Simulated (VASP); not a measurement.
# A VASP study of Fe5SiB2 (rev-vdW-DF2): structure first, properties next, part 4 of 8

What structure and properties does rev-vdW-DF2 give Fe5SiB2, and how near are they to the measured ones? The start is a computed cell from the Materials Project.

VASP 6.6.1; rev-vdW-DF2, spin-polarised from a ferromagnetic start; plane waves and PAW (Fe, Si, B).

Still holding for the runs below: The magnetic state follows from one typed start and may not be the lowest.

So far, moment of the cell, from the last line of the log (μB): step 2 (full relaxation (rev-vdW-DF2)) 15.6. The relaxed cell has a = 5.470, c = 10.199 Å (conventional setting).

## Step 4: Single point with fields (rev-vdW-DF2)

A single point on the relaxed cell gives a clean self-consistent state, with density, ELF and potential written out.

File INCAR:

```
SYSTEM = Fe5SiB2
PREC = Accurate
ENCUT = 420
EDIFF = 1E-06
NELM = 100
ISMEAR = 1
SIGMA = 0.2
LREAL = .FALSE.
ALGO = Normal
GGA = MK
AGGAC = 0
LUSE_VDW = .TRUE.
PARAM1 = 0.1234
PARAM2 = 0.711357
ZAB_VDW = -1.8867
LASPH = .TRUE.
NBANDS = 92
ISPIN = 2
MAGMOM = 3 3 3 3 3 3 3 3 3 3 0 0 0 0 0 0
LMAXMIX = 4
LORBIT = 11
LWAVE = .FALSE.
LCHARG = .TRUE.
ISIF = 2
LELF = .TRUE.
LVHAR = .TRUE.
```

File POSCAR:

```
Fe5SiB2
1.0
   -2.7352438825      2.7352438825      5.0993441308
    2.7352438825     -2.7352438825      5.0993441308
    2.7352438825      2.7352438825     -5.0993441308
Fe Si B
10 2 4
Direct
    0.5308303156      0.0308303156      0.8347453457
    0.1960849699      0.6960849699      0.1652546543
    0.0308303156      0.1960849699      0.5000000000
    0.6960849699      0.5308303156      0.5000000000
    0.4691696844      0.9691696844      0.1652546543
    0.8039150301      0.3039150301      0.8347453457
    0.9691696844      0.8039150301      0.5000000000
    0.3039150301      0.4691696844      0.5000000000
    0.5000000000      0.5000000000      0.0000000000
    0.0000000000      0.0000000000      0.0000000000
    0.2500000000      0.2500000000      0.0000000000
    0.7500000000      0.7500000000      0.0000000000
    0.8788964707      0.3788964707      0.2577929414
    0.1211035293      0.6211035293      0.7422070586
    0.3788964707      0.1211035293      0.5000000000
    0.6211035293      0.8788964707      0.5000000000
```

File KPOINTS:

```
Automatic mesh
0
Gamma
6 6 6
0 0 0
```

PAW data sets: Fe, Si and B (PBE family, release 64).

Run with:

```console
mpirun -np 8 vasp_std
```

The log of the run:

```text
[banner, memory and clock lines left out]
running    8 mpi-ranks, on    1 nodes
 distrk:  each k-point on    8 cores,    1 groups
 distr:  one band on    1 cores,    8 groups

 POSCAR found type information on POSCAR FeSiB
 POSCAR found :  3 types and      16 ions
 [... a notice as in an earlier step ...]

 [... a notice as in an earlier step ...]

 [... a notice as in an earlier step ...]

 LDA part: xc-table for (Slater+PW92), standard interpolation
|                                                                             |
|           W    W    AA    RRRRR   N    N  II  N    N   GGGG   !!!           |
|           W    W   A  A   R    R  NN   N  II  NN   N  G    G  !!!           |
|           W    W  A    A  R    R  N N  N  II  N N  N  G       !!!           |
|           W WW W  AAAAAA  RRRRR   N  N N  II  N  N N  G  GGG   !            |
|           WW  WW  A    A  R   R   N   NN  II  N   NN  G    G                |
|           W    W  A    A  R    R  N    N  II  N    N   GGGG   !!!           |
|                                                                             |
|     The number of bands has been changed from the values supplied in        |
|     The orbitals not found in the WAVECAR file will be initialized with     |
|     random numbers, which is usually adequate. For correlated               |
|     calculations, however, you should redo the groundstate calculation.     |
|     I found NBANDS = 92. Now, NBANDS = 96.                                  |
|                                                                             |

 POSCAR, INCAR and KPOINTS ok, starting setup
 FFT: planning ... GRIDC
 FFT: planning ... GRID_SOFT
 FFT: planning ... GRID
 WAVECAR not read
 entering main loop
       N       E                     dE             d eps       ncg     rms          rms(c)
DAV:   1     0.827406749996E+03    0.82741E+03   -0.32770E+04 11624   0.109E+03
DAV:   2    -0.178726588394E+02   -0.84528E+03   -0.76467E+03 11520   0.290E+02
DAV:   3    -0.117920491624E+03   -0.10005E+03   -0.84637E+02 12048   0.119E+02
DAV:   4    -0.122925316351E+03   -0.50048E+01   -0.48967E+01 13824   0.297E+01
DAV:   5    -0.123009160075E+03   -0.83844E-01   -0.83746E-01 13672   0.334E+00    0.538E+01
DAV:   6    -0.114471378893E+03    0.85378E+01   -0.10265E+02 14944   0.104E+02    0.419E+01
DAV:   7    -0.117801032590E+03   -0.33297E+01   -0.63652E+01 13824   0.108E+02    0.585E+01
DAV:   8    -0.101031043431E+03    0.16770E+02   -0.22905E+01 15304   0.700E+01    0.101E+01
DAV:   9    -0.101099417112E+03   -0.68374E-01   -0.32168E+00 13736   0.926E+00    0.453E+00
DAV:  10    -0.100998311921E+03    0.10111E+00   -0.27394E-01 14864   0.503E+00    0.282E+00
DAV:  11    -0.100964895569E+03    0.33416E-01   -0.75903E-02 14960   0.305E+00    0.129E+00
DAV:  12    -0.100962533465E+03    0.23621E-02   -0.20784E-02 13272   0.830E-01    0.562E-01
DAV:  13    -0.100962257256E+03    0.27621E-03   -0.24219E-03 18848   0.531E-01    0.318E-01
DAV:  14    -0.100962252965E+03    0.42913E-05   -0.83432E-04 13352   0.223E-01    0.159E-01
DAV:  15    -0.100962251781E+03    0.11836E-05   -0.11879E-04 14792   0.694E-02    0.732E-02
DAV:  16    -0.100962235945E+03    0.15836E-04   -0.33630E-05 15136   0.631E-02    0.213E-02
DAV:  17    -0.100962235707E+03    0.23892E-06   -0.64061E-06 13960   0.131E-02
   1 F= -.10096224E+03 E0= -.10096357E+03  d E =0.399066E-02  mag=    15.6102
```

It took 1.7 min on 8 MPI ranks of Intel Xeon 6975P-C (Granite Rapids), shared host; peak memory 2.7 GiB; 14 min of CPU time.

Parts of OUTCAR (step 4):

```text
 Found     30 irreducible k-points:

   k-points           NKPTS =     30   k-points in BZ     NKDIM =     30   number of bands    NBANDS=     96

   NELECT =     100.0000    total number of electrons

 E-fermi :   7.8952

 spin component 1
 k-point     1 :       0.0000    0.0000    0.0000
  band No.  band energies     occupation
    ...
     55       7.0982      1.00000
     56       7.1289      1.00000
     57       7.4038      1.00140
     58       7.5105      1.01016
     59       7.8075      0.83427
     60       8.3758     -0.00177
     61       8.3758     -0.00177
     62       8.5019     -0.00008
     63       8.5019     -0.00008
     64       9.0396     -0.00000
    ...

 k-point     2 :       0.1667    0.0000   -0.0000
  band No.  band energies     occupation
    ...
     54       7.2121      1.00001
     55       7.2328      1.00001
     56       7.2823      1.00006
     57       7.4419      1.00308
     58       7.6288      1.03393
     59       8.0106      0.09063
     60       8.1314     -0.03515
     61       8.2410     -0.01731
     62       8.4545     -0.00028
     63       8.7722     -0.00000
    ...

 k-point     3 :       0.3333   -0.0000    0.0000
  band No.  band energies     occupation
    ...
     54       7.0928      1.00000
     55       7.3533      1.00043
     56       7.3776      1.00077
     57       7.6676      1.03416
     58       7.8505      0.68380
     59       8.0561      0.00877
     60       8.1350     -0.03535
     61       8.3703     -0.00198
     62       8.6292     -0.00000
     63       9.3235     -0.00000
    ...

 k-point     4 :       0.5000    0.0000   -0.0000
  band No.  band energies     occupation
    ...
     54       7.1225      1.00000
     55       7.2794      1.00006
     56       7.2794      1.00006
     57       7.8247      0.77881
     58       7.8247      0.77881
     59       8.1728     -0.03219
     60       8.1728     -0.03219
     61       8.9020     -0.00000
     62       8.9020     -0.00000
     63       9.4025     -0.00000
    ...

Total vdW correction in eV:     13.3462415

  Total       -0.0302066     -0.0302066     -0.1598299      0.0000000     -0.0000000      0.0000000
  in kB       -0.3171361     -0.3171361     -1.6780399      0.0000000     -0.0000000      0.0000000
  external PRESSURE =      -0.7707707 kB  Pullay stress =       0.0000000 kB

 POSITION                                       TOTAL-FORCE (eV/Angst)
 -----------------------------------------------------------------------------------
      0.91561      3.65085     -1.39255         0.002446      0.002446     -0.008389
      1.81963     -0.91561      3.70679        -0.002446     -0.002446     -0.008389
      1.81963      0.91561     -1.39255        -0.002446      0.002446     -0.008389
      0.91561      1.81963      3.70679         0.002446     -0.002446     -0.008389
      1.81963     -0.91561      6.49190        -0.002446     -0.002446      0.008389
      0.91561      3.65085      1.39255         0.002446      0.002446      0.008389
      0.91561      1.81963      6.49190         0.002446     -0.002446      0.008389
      1.81963      0.91561      1.39255        -0.002446      0.002446      0.008389
      0.00000      0.00000      5.09934         0.000000      0.000000      0.000000
      0.00000      0.00000      0.00000         0.000000      0.000000      0.000000
      0.00000      0.00000      2.54967         0.000000      0.000000      0.000000
      0.00000      0.00000      7.64902         0.000000      0.000000      0.000000
     -0.66250      2.07275      5.09934        -0.006796     -0.006796      0.000000
      3.39774      0.66250      0.00000         0.006796      0.006796      0.000000
      0.66250      2.07275      0.00000         0.006796     -0.006796      0.000000
      2.07275      0.66250      5.09934        -0.006796      0.006796      0.000000
 -----------------------------------------------------------------------------------
    total drift:                                0.000000     -0.000000      0.000000

  FREE ENERGIE OF THE ION-ELECTRON SYSTEM (eV)
  ---------------------------------------------------
  free  energy   TOTEN  =      -100.9622357065 eV

  energy  without entropy=     -100.9662263678  energy(sigma->0) =     -100.96356593

Total vdW correction in eV:     13.3463054

[... 10 parts as in an earlier step ...]

[... 9 further parts left out ...]
```

With spin, VASP writes an ELF for each channel.

Numbers from this step:

```
SCF cycles : 17
bands      : 96
pressure   : -0.07708 GPa
```

Valence electrons inside each PAW sphere by angular momentum. Sphere charges, by row:

| atom | s (e) | p (e) | d (e) | tot (e) |
| --- | --- | --- | --- | --- |
| Fe1 | 0.44 | 0.618 | 6.455 | 7.513 |
| Fe2 | 0.44 | 0.618 | 6.455 | 7.513 |
| Fe3 | 0.44 | 0.618 | 6.455 | 7.513 |
| Fe4 | 0.44 | 0.618 | 6.455 | 7.513 |
| Fe5 | 0.44 | 0.618 | 6.455 | 7.513 |
| Fe6 | 0.44 | 0.618 | 6.455 | 7.513 |
| Fe7 | 0.44 | 0.618 | 6.455 | 7.513 |
| Fe8 | 0.44 | 0.618 | 6.455 | 7.513 |
| Fe9 | 0.49 | 0.72 | 6.427 | 7.637 |
| Fe10 | 0.49 | 0.72 | 6.427 | 7.637 |
| Si11 | 0.751 | 0.979 | 0 | 1.73 |
| Si12 | 0.751 | 0.979 | 0 | 1.73 |
| B13 | 0.697 | 1.184 | 0 | 1.881 |
| B14 | 0.697 | 1.184 | 0 | 1.881 |
| B15 | 0.697 | 1.184 | 0 | 1.881 |
| B16 | 0.697 | 1.184 | 0 | 1.881 |

Spin density in the ab plane of the conventional cell at fractional z = 0.000, with atoms of Fe and B within 0.2 Å of it.

Ten even steps from '0' (0.0 e/Å³) to '9' (2.7 e/Å³), each cell a mean:
```
730000000000016
210000000000002
000000000000000
000000000000000
000000000000000
000000121000000
000000375100000
000001597200000
000000243100000
000000010000000
000000000000000
000000000000000
000000000000000
420000000000013
940000000000027
```
Columns run along a (5.5 Å), rows up along b (5.5 Å), edges of the conventional cell, whose origin can differ from the input's. Atoms in or near the plane, at fractional coordinates: Fe at (0.50, 0.50), Fe at (0.00, 0.00), B at (0.38, 0.88), B at (0.62, 0.12), B at (0.12, 0.38), B at (0.88, 0.62).

Valence density in the ab plane of the conventional cell at fractional z = 0.000, with atoms of Fe and B within 0.2 Å of it. It is the smooth field of the valence electrons, not physical close to the nuclei.

Values in e/Å³, 15 rows by 15 columns, each cell a mean:
```
5.7 2.7 0.7 0.5 0.6 0.7 0.7 0.7 0.5 0.5 0.4 0.4 0.4 1.5 4.6
1.8 0.9 0.5 0.5 0.7 0.5 0.5 0.7 0.5 0.4 0.3 0.3 0.3 0.6 1.4
0.5 0.4 0.3 0.4 0.6 0.6 0.6 0.6 0.4 0.3 0.3 0.3 0.4 0.4 0.5
0.4 0.3 0.3 0.4 0.5 0.6 0.6 0.5 0.4 0.3 0.3 0.4 0.5 0.6 0.5
0.5 0.3 0.3 0.3 0.3 0.4 0.5 0.5 0.4 0.3 0.4 0.5 0.7 0.6 0.7
0.6 0.4 0.3 0.3 0.3 0.4 0.9 1.6 1.3 0.6 0.4 0.6 0.6 0.4 0.6
0.6 0.5 0.4 0.4 0.4 0.7 2.8 5.5 4.2 1.3 0.5 0.6 0.7 0.6 0.7
0.7 0.7 0.6 0.5 0.4 0.8 3.6 7.3 5.6 1.7 0.5 0.4 0.5 0.6 0.6
0.7 0.6 0.6 0.7 0.5 0.6 1.8 3.6 2.7 0.9 0.4 0.3 0.4 0.4 0.5
0.6 0.5 0.5 0.7 0.5 0.4 0.5 0.8 0.7 0.4 0.3 0.3 0.3 0.3 0.5
0.6 0.7 0.7 0.6 0.4 0.3 0.3 0.4 0.5 0.5 0.4 0.3 0.3 0.3 0.4
0.5 0.5 0.5 0.4 0.3 0.3 0.3 0.5 0.6 0.7 0.6 0.5 0.3 0.3 0.4
0.8 0.5 0.4 0.3 0.3 0.3 0.4 0.6 0.6 0.5 0.6 0.6 0.4 0.4 0.7
3.3 1.6 0.5 0.3 0.3 0.4 0.4 0.6 0.7 0.5 0.7 0.6 0.5 0.9 2.7
7.1 3.3 0.7 0.4 0.5 0.5 0.6 0.6 0.7 0.7 0.6 0.5 0.5 1.8 5.7
```
Columns run along a (5.5 Å), rows up along b (5.5 Å), edges of the conventional cell, whose origin can differ from the input's. Atoms in or near the plane, at fractional coordinates: Fe at (0.50, 0.50), Fe at (0.00, 0.00), B at (0.38, 0.88), B at (0.62, 0.12), B at (0.12, 0.38), B at (0.88, 0.62).

ELF of up spins in the ab plane of the conventional cell at fractional z = 0.000, with atoms of Fe and B within 0.2 Å of it. It is the smooth field of the valence electrons, not physical close to the nuclei.

Values, 15 rows by 15 columns, each cell a mean:
```
0.01 0.07 0.24 0.48 0.56 0.34 0.38 0.61 0.62 0.53 0.47 0.37 0.23 0.13 0.02
0.11 0.17 0.28 0.55 0.47 0.10 0.13 0.50 0.52 0.35 0.27 0.27 0.24 0.21 0.14
0.25 0.22 0.31 0.53 0.54 0.29 0.33 0.55 0.46 0.27 0.22 0.31 0.41 0.39 0.32
0.44 0.30 0.27 0.40 0.56 0.59 0.59 0.53 0.37 0.27 0.30 0.48 0.58 0.60 0.58
0.55 0.35 0.23 0.26 0.37 0.42 0.38 0.29 0.24 0.25 0.41 0.58 0.43 0.28 0.47
0.57 0.43 0.29 0.26 0.26 0.23 0.18 0.13 0.14 0.22 0.41 0.59 0.26 0.06 0.31
0.64 0.56 0.49 0.42 0.28 0.19 0.07 0.01 0.03 0.16 0.34 0.59 0.45 0.29 0.49
0.66 0.53 0.52 0.58 0.39 0.20 0.04 0.00 0.01 0.12 0.26 0.47 0.56 0.57 0.64
0.52 0.20 0.19 0.53 0.51 0.26 0.11 0.04 0.07 0.17 0.23 0.31 0.36 0.44 0.58
0.49 0.16 0.15 0.51 0.54 0.29 0.20 0.19 0.23 0.28 0.30 0.26 0.23 0.31 0.50
0.59 0.51 0.49 0.58 0.46 0.30 0.26 0.34 0.46 0.54 0.52 0.37 0.25 0.27 0.44
0.42 0.53 0.55 0.47 0.30 0.24 0.34 0.53 0.57 0.50 0.56 0.55 0.36 0.26 0.30
0.21 0.27 0.30 0.30 0.24 0.25 0.39 0.56 0.34 0.11 0.32 0.60 0.41 0.23 0.19
0.04 0.12 0.21 0.27 0.33 0.39 0.50 0.60 0.35 0.12 0.33 0.60 0.37 0.18 0.06
0.00 0.04 0.20 0.34 0.53 0.56 0.60 0.67 0.59 0.48 0.55 0.53 0.29 0.11 0.01
```
Columns run along a (5.5 Å), rows up along b (5.5 Å), edges of the conventional cell, whose origin can differ from the input's. Atoms in or near the plane, at fractional coordinates: Fe at (0.50, 0.50), Fe at (0.00, 0.00), B at (0.38, 0.88), B at (0.62, 0.12), B at (0.12, 0.38), B at (0.88, 0.62).

In this run the pressure is -0.08 GPa, small enough to go on.

[end of part 4 of 8]

[Lines on the potential files, build, host, timing and source positions are cut from VASP's logs without a mark.]

[Logs are printed without paths, hosts, clocks, repeated set-up lines and the standing remarks that a program may print on its own settings, such as how far it seeks lower states.]

[Hosts, paths, dates, database ids (printed as entryN), source tags and the programs' standing remarks are cut or masked in the printed files.]

[A measured line is paired with the nearest computed mode of its activity, which favours agreement.]

[In band tables of VASP the shares of atoms and orbitals are scaled to a sum of 1 inside the atoms' spheres.]
